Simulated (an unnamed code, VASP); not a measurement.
# Cross-check of KCl (Sylvite) between VASP and the unnamed code

Wanted: the spread between two codes on one cell, functional and k mesh. The cell is taken from a series of runs on this material, whose earlier steps may have relaxed, scaled, displaced or heated it; both programs get it as it stands.

Calculated with the unnamed code; plane waves, with VASP 6.6.1 beside it; r2SCAN.

### Step 1. The structure

The structure is cubic, space group Fm-3m (No. 225). Conventional cell: a = 6.293 Å, b = 6.293 Å, c = 6.293 Å, α = 90.00°, β = 90.00°, γ = 90.00°. Nearest to K lie 6 Cl at 3.15 Å. Nearest to Cl lie 6 K at 3.15 Å. Farther neighbours and most contacts between anions are not listed.

### Step 2. VASP: dielectric response, r2SCAN

The response to a field tests empty states and converges slowly with the mesh.

Lines of VASP's logs that name or quote its potential files are left out.

File INCAR:

```
SYSTEM = KCl
PREC = Accurate
ENCUT = 440
EDIFF = 1E-08
NELM = 120
ISMEAR = 0
SIGMA = 0.01
LREAL = .FALSE.
ALGO = Normal
METAGGA = R2SCAN
LASPH = .TRUE.
NBANDS = 14
LORBIT = 11
LWAVE = .FALSE.
LCHARG = .FALSE.
ISIF = 2
LCALCEPS = .TRUE.
LPEAD = .TRUE.
GGA_COMPAT = .FALSE.
EFERMI = MIDGAP
LMIXTAU = .TRUE.
KPAR = 2
```

File POSCAR:

```
KCl
1.0
    0.0000000000      3.1464700000      3.1464700000
    3.1464700000      0.0000000000      3.1464700000
    3.1464700000      3.1464700000      0.0000000000
K Cl
1 1
Direct
    0.0000000000      0.0000000000      0.0000000000
    0.5000000000      0.5000000000      0.5000000000
```

File KPOINTS:

```
Automatic mesh
0
Gamma
6 6 6
0 0 0
```

The projector-augmented-wave data sets are K_sv and Cl (PBE family, release 64).

The run is started by

```
mpirun -np 2 vasp_std
```

Numbers of over 12 decimals in the logs are rounded to 6 here.

The program printed:

```text
[banner, memory and clock lines left out]
running    2 mpi-ranks, on    1 nodes
 distrk:  each k-point on    1 cores,    2 groups
 distr:  one band on    1 cores,    1 groups

 POSCAR found type information on POSCAR K Cl
 POSCAR found :  2 types and       2 ions
|                                                                             |
|               ----> ADVICE to this user running VASP <----                  |
|                                                                             |
|     You enforced a specific xc type in the INCAR file but a different       |
|     [... a line on the potential file left out ...]
|     I HOPE YOU KNOW WHAT YOU ARE DOING!                                     |
|                                                                             |

 LDA part: xc-table for (None), standard interpolation
 POSCAR, INCAR and KPOINTS ok, starting setup
 FFT: planning ... GRIDC
 FFT: planning ... GRID_SOFT
 FFT: planning ... GRID
 WAVECAR not read
 entering main loop
       N       E                     dE             d eps       ncg     rms          rms(c)
DAV:   1     0.829286130948E+02    0.82929E+02   -0.66953E+03   448   0.920E+02
DAV:   2    -0.144607467168E+02   -0.97389E+02   -0.91840E+02   598   0.244E+02
DAV:   3    -0.204369777898E+02   -0.59762E+01   -0.59397E+01   598   0.534E+01
DAV:   4    -0.206904331591E+02   -0.25346E+00   -0.25336E+00   682   0.102E+01
DAV:   5    -0.206928340236E+02   -0.24009E-02   -0.24008E-02   598   0.111E+00    0.334E+00
DAV:   6    -0.165608260451E+02    0.41320E+01   -0.15477E+00   654   0.115E+01    0.305E+00
DAV:   7    -0.161779609832E+02    0.38287E+00   -0.36494E-01   748   0.618E+00    0.836E-01
DAV:   8    -0.172859362331E+02   -0.11080E+01   -0.39380E-01   486   0.496E+00    0.125E+00
DAV:   9    -0.163427961815E+02    0.94314E+00   -0.16643E-01   472   0.382E+00    0.939E-01
DAV:  10    -0.164790561189E+02   -0.13626E+00   -0.23354E-01   448   0.466E+00    0.303E-01
DAV:  11    -0.164894559723E+02   -0.10400E-01   -0.95084E-03   520   0.122E+00    0.266E-01
DAV:  12    -0.164709782645E+02    0.18478E-01   -0.12745E-02   460   0.139E+00    0.295E-01
DAV:  13    -0.164688823212E+02    0.20959E-02   -0.12205E-02   448   0.121E+00    0.138E-01
DAV:  14    -0.164827375183E+02   -0.13855E-01   -0.34323E-03   448   0.738E-01    0.125E-01
[...]
DAV:  23    -0.165036133746E+02    0.71207E-06   -0.55038E-07   532   0.676E-03    0.154E-03
DAV:  24    -0.165036141369E+02   -0.76228E-06   -0.17624E-07   468   0.421E-03    0.482E-04
DAV:  25    -0.165036141539E+02   -0.16957E-07   -0.56583E-08   516   0.293E-03    0.376E-04
DAV:  26    -0.165036144304E+02   -0.27657E-06   -0.22995E-08   454   0.171E-03    0.236E-04
DAV:  27    -0.165036142400E+02    0.19044E-06   -0.13326E-08   420   0.131E-03    0.187E-04
DAV:  28    -0.165036143026E+02   -0.62618E-07   -0.11662E-09   422   0.349E-04    0.110E-04
DAV:  29    -0.165036142776E+02    0.24982E-07   -0.55379E-10   248   0.224E-04    0.536E-05
DAV:  30    -0.165036142856E+02   -0.79115E-08   -0.14701E-10   236   0.118E-04
       N       E                     dE             d eps       ncg     rms          rms(c)
SDA:   1    -0.165036142987E+02   -0.16504E+02   -0.21536E-11   952   0.538E-11   0.000E+00
DMP:   2    -0.165036142985E+02    0.19031E-09   -0.22320E-11   952   0.475E-11   0.218E-11
 final diagonalization occupied
 p_tot=( -0.220E+02 -0.220E+02 -0.220E+02 )
       N       E                     dE             d eps       ncg     rms          rms(c)
 p_tot=( -0.220E+02 -0.220E+02 -0.220E+02 )
dp_tot=(  0.000E+00  0.000E+00  0.000E+00 )  diag[e(oo)]=(  1.00000    ---      ---   )
SDA:   1    -0.165036142985E+02    0.18849E-09   -0.23860E-04   952   0.596E-04   0.000E+00
 p_tot=( -0.220E+02 -0.220E+02 -0.220E+02 )
dp_tot=(  0.239E-02  0.665E-08  0.665E-08 )  diag[e(oo)]=(  1.69300    ---      ---   )
DMP:   2    -0.165036302954E+02   -0.15997E-04   -0.84125E-05   952   0.105E-04   0.203E-04
 p_tot=( -0.220E+02 -0.220E+02 -0.220E+02 )
dp_tot=(  0.444E-02  0.133E-07  0.133E-07 )  diag[e(oo)]=(  2.28929    ---      ---   )
DMP:   3    -0.165036334812E+02   -0.31859E-05   -0.11953E-05   952   0.564E-05  -0.510E-05
 p_tot=( -0.220E+02 -0.220E+02 -0.220E+02 )
dp_tot=(  0.511E-02  0.168E-07  0.168E-07 )  diag[e(oo)]=(  2.48339    ---      ---   )
DMP:   4    -0.165036335077E+02   -0.26430E-07   -0.17743E-05   952   0.592E-05  -0.285E-05
 p_tot=( -0.220E+02 -0.220E+02 -0.220E+02 )
dp_tot=(  0.483E-02  0.175E-07  0.175E-07 )  diag[e(oo)]=(  2.40226    ---      ---   )
DMP:   5    -0.165036346006E+02   -0.10929E-05   -0.12788E-05   952   0.266E-05   0.103E-05
 p_tot=( -0.220E+02 -0.220E+02 -0.220E+02 )
dp_tot=(  0.437E-02  0.166E-07  0.166E-07 )  diag[e(oo)]=(  2.26790    ---      ---   )
DMP:   6    -0.165036352680E+02   -0.66741E-06   -0.38226E-06   952   0.884E-06   0.137E-06
 p_tot=( -0.220E+02 -0.220E+02 -0.220E+02 )
dp_tot=(  0.412E-02  0.153E-07  0.153E-07 )  diag[e(oo)]=(  2.19570    ---      ---   )
DMP:   7    -0.165036354127E+02   -0.14471E-06   -0.25151E-06   952   0.750E-06  -0.232E-06
 p_tot=( -0.220E+02 -0.220E+02 -0.220E+02 )
dp_tot=(  0.410E-02  0.145E-07  0.145E-07 )  diag[e(oo)]=(  2.19170    ---      ---   )
DMP:   8    -0.165036355596E+02   -0.14692E-06   -0.16590E-06   952   0.359E-06   0.106E-06
 p_tot=( -0.220E+02 -0.220E+02 -0.220E+02 )
[...]
SDA:   1    -0.165036142957E+02   -0.20818E-08   -0.23863E-04   952   0.597E-04   0.000E+00
 p_tot=( -0.220E+02 -0.220E+02 -0.220E+02 )
dp_tot=(  0.487E-06  0.239E-02  0.403E-06 )  diag[e(oo)]=(    ---    1.69305    ---   )
DMP:   2    -0.165036302949E+02   -0.15999E-04   -0.84136E-05   952   0.105E-04   0.203E-04
 p_tot=( -0.220E+02 -0.220E+02 -0.220E+02 )
dp_tot=(  0.707E-06  0.444E-02  0.575E-06 )  diag[e(oo)]=(    ---    2.28938    ---   )
DMP:   3    -0.165036334810E+02   -0.31861E-05   -0.11953E-05   952   0.564E-05  -0.510E-05
 p_tot=( -0.220E+02 -0.220E+02 -0.220E+02 )
dp_tot=(  0.680E-06  0.511E-02  0.548E-06 )  diag[e(oo)]=(    ---    2.48349    ---   )
DMP:   4    -0.165036335074E+02   -0.26391E-07   -0.17746E-05   952   0.592E-05  -0.285E-05
 p_tot=( -0.220E+02 -0.220E+02 -0.220E+02 )
dp_tot=(  0.581E-06  0.483E-02  0.473E-06 )  diag[e(oo)]=(    ---    2.40235    ---   )
DMP:   5    -0.165036346006E+02   -0.10932E-05   -0.12790E-05   952   0.266E-05   0.103E-05
 p_tot=( -0.220E+02 -0.220E+02 -0.220E+02 )
dp_tot=(  0.511E-06  0.437E-02  0.430E-06 )  diag[e(oo)]=(    ---    2.26798    ---   )
DMP:   6    -0.165036352680E+02   -0.66747E-06   -0.38229E-06   952   0.884E-06   0.137E-06
 p_tot=( -0.220E+02 -0.220E+02 -0.220E+02 )
dp_tot=(  0.486E-06  0.412E-02  0.421E-06 )  diag[e(oo)]=(    ---    2.19578    ---   )
DMP:   7    -0.165036354127E+02   -0.14469E-06   -0.25154E-06   952   0.750E-06  -0.232E-06
 p_tot=( -0.220E+02 -0.220E+02 -0.220E+02 )
dp_tot=(  0.489E-06  0.410E-02  0.430E-06 )  diag[e(oo)]=(    ---    2.19177    ---   )
DMP:   8    -0.165036355596E+02   -0.14693E-06   -0.16593E-06   952   0.360E-06   0.106E-06
 p_tot=( -0.220E+02 -0.220E+02 -0.220E+02 )
dp_tot=(  0.503E-06  0.420E-02  0.443E-06 )  diag[e(oo)]=(    ---    2.21884    ---   )
DMP:   9    -0.165036356471E+02   -0.87457E-07   -0.69308E-07   952   0.162E-06   0.224E-07
 p_tot=( -0.220E+02 -0.220E+02 -0.220E+02 )
dp_tot=(  0.513E-06  0.428E-02  0.451E-06 )  diag[e(oo)]=(    ---    2.24328    ---   )
DMP:  10    -0.165036356846E+02   -0.37461E-07   -0.48733E-07   952   0.114E-06   0.141E-07
 p_tot=( -0.220E+02 -0.220E+02 -0.220E+02 )
dp_tot=(  0.513E-06  0.431E-02  0.450E-06 )  diag[e(oo)]=(    ---    2.25137    ---   )
DMP:  11    -0.165036357163E+02   -0.31755E-07   -0.30319E-07   952   0.566E-07   0.369E-07
 p_tot=( -0.220E+02 -0.220E+02 -0.220E+02 )
dp_tot=(  0.510E-06  0.429E-02  0.446E-06 )  diag[e(oo)]=(    ---    2.24739    ---   )
DMP:  12    -0.165036357351E+02   -0.18775E-07   -0.13712E-07   952   0.250E-07   0.178E-07
 p_tot=( -0.220E+02 -0.220E+02 -0.220E+02 )
dp_tot=(  0.508E-06  0.428E-02  0.445E-06 )  diag[e(oo)]=(    ---    2.24178    ---   )
DMP:  13    -0.165036357436E+02   -0.85124E-08   -0.83590E-08   952   0.168E-07   0.785E-08
 final diagonalization full
 p_tot=( -0.220E+02 -0.220E+02 -0.220E+02 )
dp_tot=(  0.509E-06  0.427E-02  0.446E-06 )  diag[e(oo)]=(    ---    2.24041    ---   )
       N       E                     dE             d eps       ncg     rms          rms(c)
SDA:   1    -0.165036142938E+02    0.21441E-04   -0.10017E-09   952   0.250E-09   0.000E+00
DMP:   2    -0.165036142983E+02   -0.44929E-08   -0.23466E-10   952   0.982E-10  -0.104E-09
 final diagonalization occupied
 p_tot=( -0.220E+02 -0.220E+02 -0.220E+02 )
       N       E                     dE             d eps       ncg     rms          rms(c)
 p_tot=( -0.220E+02 -0.220E+02 -0.220E+02 )
dp_tot=(  0.000E+00  0.000E+00  0.000E+00 )  diag[e(oo)]=(    ---      ---    1.00000 )
SDA:   1    -0.165036142945E+02   -0.66530E-09   -0.23864E-04   952   0.597E-04   0.000E+00
 p_tot=( -0.220E+02 -0.220E+02 -0.220E+02 )
dp_tot=(  0.414E-06  0.459E-06  0.239E-02 )  diag[e(oo)]=(    ---      ---    1.69307 )
DMP:   2    -0.165036302946E+02   -0.16000E-04   -0.84141E-05   952   0.105E-04   0.203E-04
 p_tot=( -0.220E+02 -0.220E+02 -0.220E+02 )
dp_tot=(  0.623E-06  0.707E-06  0.444E-02 )  diag[e(oo)]=(    ---      ---    2.28941 )
DMP:   3    -0.165036334810E+02   -0.31863E-05   -0.11953E-05   952   0.564E-05  -0.510E-05
 p_tot=( -0.220E+02 -0.220E+02 -0.220E+02 )
dp_tot=(  0.621E-06  0.716E-06  0.511E-02 )  diag[e(oo)]=(    ---      ---    2.48353 )
DMP:   4    -0.165036335073E+02   -0.26331E-07   -0.17747E-05   952   0.592E-05  -0.285E-05
 p_tot=( -0.220E+02 -0.220E+02 -0.220E+02 )
dp_tot=(  0.546E-06  0.632E-06  0.483E-02 )  diag[e(oo)]=(    ---      ---    2.40239 )
DMP:   5    -0.165036346005E+02   -0.10932E-05   -0.12791E-05   952   0.266E-05   0.103E-05
 p_tot=( -0.220E+02 -0.220E+02 -0.220E+02 )
dp_tot=(  0.487E-06  0.563E-06  0.437E-02 )  diag[e(oo)]=(    ---      ---    2.26802 )
DMP:   6    -0.165036352681E+02   -0.66754E-06   -0.38231E-06   952   0.884E-06   0.137E-06
 p_tot=( -0.220E+02 -0.220E+02 -0.220E+02 )
dp_tot=(  0.465E-06  0.537E-06  0.412E-02 )  diag[e(oo)]=(    ---      ---    2.19581 )
DMP:   7    -0.165036354128E+02   -0.14470E-06   -0.25156E-06   952   0.750E-06  -0.232E-06
 p_tot=( -0.220E+02 -0.220E+02 -0.220E+02 )
dp_tot=(  0.468E-06  0.541E-06  0.410E-02 )  diag[e(oo)]=(    ---      ---    2.19181 )
DMP:   8    -0.165036355597E+02   -0.14695E-06   -0.16594E-06   952   0.360E-06   0.106E-06
 p_tot=( -0.220E+02 -0.220E+02 -0.220E+02 )
dp_tot=(  0.481E-06  0.557E-06  0.420E-02 )  diag[e(oo)]=(    ---      ---    2.21888 )
DMP:   9    -0.165036356471E+02   -0.87417E-07   -0.69312E-07   952   0.162E-06   0.224E-07
 p_tot=( -0.220E+02 -0.220E+02 -0.220E+02 )
dp_tot=(  0.490E-06  0.568E-06  0.428E-02 )  diag[e(oo)]=(    ---      ---    2.24331 )
DMP:  10    -0.165036356846E+02   -0.37509E-07   -0.48735E-07   952   0.114E-06   0.141E-07
 p_tot=( -0.220E+02 -0.220E+02 -0.220E+02 )
dp_tot=(  0.491E-06  0.570E-06  0.431E-02 )  diag[e(oo)]=(    ---      ---    2.25141 )
DMP:  11    -0.165036357163E+02   -0.31688E-07   -0.30320E-07   952   0.566E-07   0.369E-07
 p_tot=( -0.220E+02 -0.220E+02 -0.220E+02 )
dp_tot=(  0.488E-06  0.566E-06  0.429E-02 )  diag[e(oo)]=(    ---      ---    2.24742 )
DMP:  12    -0.165036357352E+02   -0.18833E-07   -0.13713E-07   952   0.250E-07   0.178E-07
 p_tot=( -0.220E+02 -0.220E+02 -0.220E+02 )
dp_tot=(  0.486E-06  0.563E-06  0.428E-02 )  diag[e(oo)]=(    ---      ---    2.24182 )
DMP:  13    -0.165036357436E+02   -0.84729E-08   -0.83594E-08   952   0.168E-07   0.785E-08
 final diagonalization full
 p_tot=( -0.220E+02 -0.220E+02 -0.220E+02 )
dp_tot=(  0.487E-06  0.564E-06  0.427E-02 )  diag[e(oo)]=(    ---      ---    2.24045 )
   1 F= -.16503636E+02 E0= -.16503636E+02  d E =0.000000E+00
```

Parts of OUTCAR (step 2):

```text
ion  position               nearest neighbor table
   1  0.000  0.000  0.000-   2 3.15   2 3.15   2 3.15   2 3.15   2 3.15   2 3.15
   2  0.500  0.500  0.500-   1 3.15   1 3.15   1 3.15   1 3.15   1 3.15   1 3.15

  LATTYP: Found a face centered cubic cell.
 ALAT       =     6.2929400000

 Subroutine GETGRP returns: Found 48 space group operations
 (whereof 48 operations were pure point group operations)

The static configuration has the point symmetry O_h .

 Found     16 irreducible k-points:

   k-points           NKPTS =     16   k-points in BZ     NKDIM =     16   number of bands    NBANDS=     14

   dimension x,y,z NGX =    30 NGY =   30 NGZ =   30
   dimension x,y,z NGXF=    60 NGYF=   60 NGZF=   60

   ENCUT  =  440.0 eV  32.34 Ry    5.69 a.u.   7.61  7.61  7.61*2*pi/ulx,y,z

   NELECT =      16.0000    total number of electrons

 k-points in reciprocal lattice and weights: Automatic mesh
   0.00000000  0.00000000  0.00000000       0.005
   0.16666667  0.00000000  0.00000000       0.037
   0.33333333  0.00000000  0.00000000       0.037
   0.50000000  0.00000000  0.00000000       0.019
   0.16666667  0.16666667  0.00000000       0.028
   0.33333333  0.16666667  0.00000000       0.111
   0.50000000  0.16666667  0.00000000       0.111
  -0.33333333  0.16666667  0.00000000       0.111
  -0.16666667  0.16666667  0.00000000       0.056
[...]
-0.33333333  0.33333333  0.16666667       0.111
  -0.33333333  0.50000000  0.16666667       0.056

 average (electrostatic) potential at core
       1 -39.9278       2 -97.7537

            Ionic dipole moment: p[ion]=(   -22.02529   -22.02529   -22.02529 ) |e| Angst

 Total electronic dipole moment: p[elc]=(     0.00000     0.00000     0.00427 ) |e| Angst

 MACROSCOPIC STATIC DIELECTRIC TENSOR (including local field effects)
 ------------------------------------------------------
           2.240397     0.000000     0.000000
          -0.000000     2.240397    -0.000000
           0.000000    -0.000000     2.240397
 ------------------------------------------------------

 PIEZOELECTRIC TENSOR (including local field effects) (C/m^2)
          XX          YY          ZZ          XY          YZ          ZX
  --------------------------------------------------------------------------------
  x     0.00000     0.00000     0.00000     0.00000     0.00000     0.00000
  y     0.00000     0.00000     0.00000     0.00000     0.00000     0.00000
  z     0.00000     0.00000     0.00000     0.00000     0.00000     0.00000

 BORN EFFECTIVE CHARGES (including local field effects) (in |e|, cummulative output)
 ---------------------------------------------------------------------------------
 ion    1
    1     1.06472     0.00000    -0.00000
    2     0.00000     1.06472    -0.00000
    3     0.00000     0.00000     1.06472
 ion    2
    1    -1.06472     0.00000     0.00000
    2     0.00000    -1.06472     0.00000
    3    -0.00000    -0.00000    -1.06472

  Total       -0.0136632     -0.0136632     -0.0136632      0.0000000     -0.0000000     -0.0000000
  in kB       -0.3513673     -0.3513673     -0.3513673      0.0000000     -0.0000000     -0.0000000
  external PRESSURE =      -0.3513673 kB  Pullay stress =       0.0000000 kB

  energy-cutoff  :      440.00
  volume of cell :       62.30
      direct lattice vectors                 reciprocal lattice vectors
     0.000000000  3.146470000  3.146470000    -0.158908237  0.158908237  0.158908237
     3.146470000  0.000000000  3.146470000     0.158908237 -0.158908237  0.158908237
     3.146470000  3.146470000  0.000000000     0.158908237  0.158908237 -0.158908237

 POSITION                                       TOTAL-FORCE (eV/Angst)
 -----------------------------------------------------------------------------------
      0.00000      0.00000      0.00000         0.000000      0.000000      0.000000
      3.14647      3.14647      3.14647        -0.000000     -0.000000     -0.000000
 -----------------------------------------------------------------------------------
    total drift:                                0.000000      0.000000      0.000000
```

Energies printed during the response cycles are not total energies of the cell. The PAW data sets were made with PBE, which is usual practice but a small mismatch for other functionals.

(Continued in part 2 of 2.)

[Lines on the potential files, build, host, timing and source positions are cut from VASP's logs without a mark.]

[Logs are printed without paths, hosts, clocks, repeated set-up lines and the standing remarks that a program may print on its own settings, such as how far it seeks lower states.]

[Hosts, paths, dates, database ids (printed as entryN), source tags and the programs' standing remarks are cut or masked in the printed files.]

[VASP runs that did not converge can be left out without a line of their own.]
